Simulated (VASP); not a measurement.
**Y8ClF23 (a cell with a defect): single point with PBE**

Y8ClF23 (a cell with a defect):

```xyz
32
Lattice="0.0000 6.8562 4.3554 6.3882 0.0000 4.3554 6.3882 6.8562 0.0000" Properties=species:S:1:pos:R:3 pbc="T T T"
Y     4.0335    5.1272    4.0817
Y    10.4217    5.1571    4.0817
Y     5.6340    8.5702    6.1247
Y     5.5889    8.5702    1.9053
Y     7.2172    5.0997    6.8326
Y     7.2172    5.1846    2.4772
Y     2.2757    8.5702    4.4739
Y     8.7631    8.5702    4.8657
F     0.9929    3.0204    1.5693
F     7.4778    9.8696    6.1023
F     2.0948    3.8743    3.9292
F     8.5328    3.8788    3.8252
F     4.2877    7.2919    4.7635
F    10.6529    7.2709    4.9311
F     5.3387    6.4233    2.6947
F     5.3470    6.4225    7.0331
F     9.7584    8.5702    6.9108
F     6.2379   11.9773    4.7413
F     6.2379    5.1632    4.7413
F     6.6109    8.5702    3.9963
F     6.4814    1.7140    3.9149
F     3.0541    5.0959    1.8205
F     9.4423   12.0446    6.1759
F     7.3811    7.2639    1.5693
F     7.4778    7.2709    6.1023
F     2.1446    6.4054    3.8252
F     8.4830    6.4100    3.9292
F     4.2877    9.8486    4.7635
F    10.6529    9.8696    4.9311
F     5.3470    3.8618    2.6777
F    11.7269   10.7172    7.0501
Cl    3.2224    1.7140    2.5323
```

| Quantity | Value |
| --- | --- |
| Program | VASP 6.6.1 |
| Task | single point |
| Functional | PBE |
| Potentials or basis | VASP PAW PBE potentials, release 64 (Y_sv, F, Cl) |
| Cutoff | 520 eV |
| k mesh | 3 × 3 × 3 |
| Occupations | fermi-dirac, width 0.01 eV |
| Spin | no spin polarisation |
| Dipole correction | no |
| Further INCAR settings | LREAL = Auto; ALGO = Fast; EDIFF = 1e-06; NBANDS = 150 |

```json
{
  "Pressure": "8.3 GPa",
  "Largest force": "0.035 eV/Å",
  "Band gap on the k mesh": "6.57 eV, indirect (least direct gap 6.59 eV)"
}
```

Forces on the atoms (eV/Å):
```
Y    0.004  0.000  0.003
Y    0.004  0.000  0.003
Y   -0.034  0.000  0.010
Y   -0.009  0.000  0.006
Y    0.008  0.007 -0.004
Y    0.008 -0.007 -0.004
Y    0.011  0.000  0.007
Y    0.006  0.000 -0.023
F   -0.001  0.004  0.002
F    0.005  0.005  0.004
F   -0.002 -0.012 -0.002
F    0.000 -0.002  0.005
F   -0.001 -0.002  0.005
F   -0.001 -0.007 -0.005
F   -0.003  0.004 -0.004
F   -0.004  0.004 -0.001
F    0.001  0.000 -0.001
F    0.005  0.001 -0.001
F    0.005 -0.001 -0.001
F   -0.003  0.000 -0.009
F   -0.008  0.000  0.002
F    0.004  0.001  0.001
F    0.004 -0.001  0.001
F   -0.001 -0.004  0.002
F    0.005 -0.005  0.004
F    0.000  0.002  0.005
F   -0.002  0.012 -0.002
F   -0.001  0.002  0.005
F   -0.001  0.007 -0.005
F   -0.004 -0.004 -0.001
F   -0.003 -0.004 -0.004
Cl   0.004  0.000  0.000
```

Stress tensor (GPa, compression positive):
```
 9.12  0.00 -1.86
 0.00  5.65  0.00
-1.86  0.00 10.00
```

Levels at points of the mesh, in eV from the valence-band top:
```tsv
k point	band 126	band 127	band 128	band 129	band 130	band 131
(0.00, 0.00, 0.00)	-0.73	-0.65	-0.01	6.84	6.96	7.01
```

Run time: 32 min on 1 thread of Intel(R) Xeon(R) Platinum 8488C (Sapphire Rapids), on a shared host, peak memory 0.77 GiB.

As with any semilocal functional, this PBE gap is likely too small.
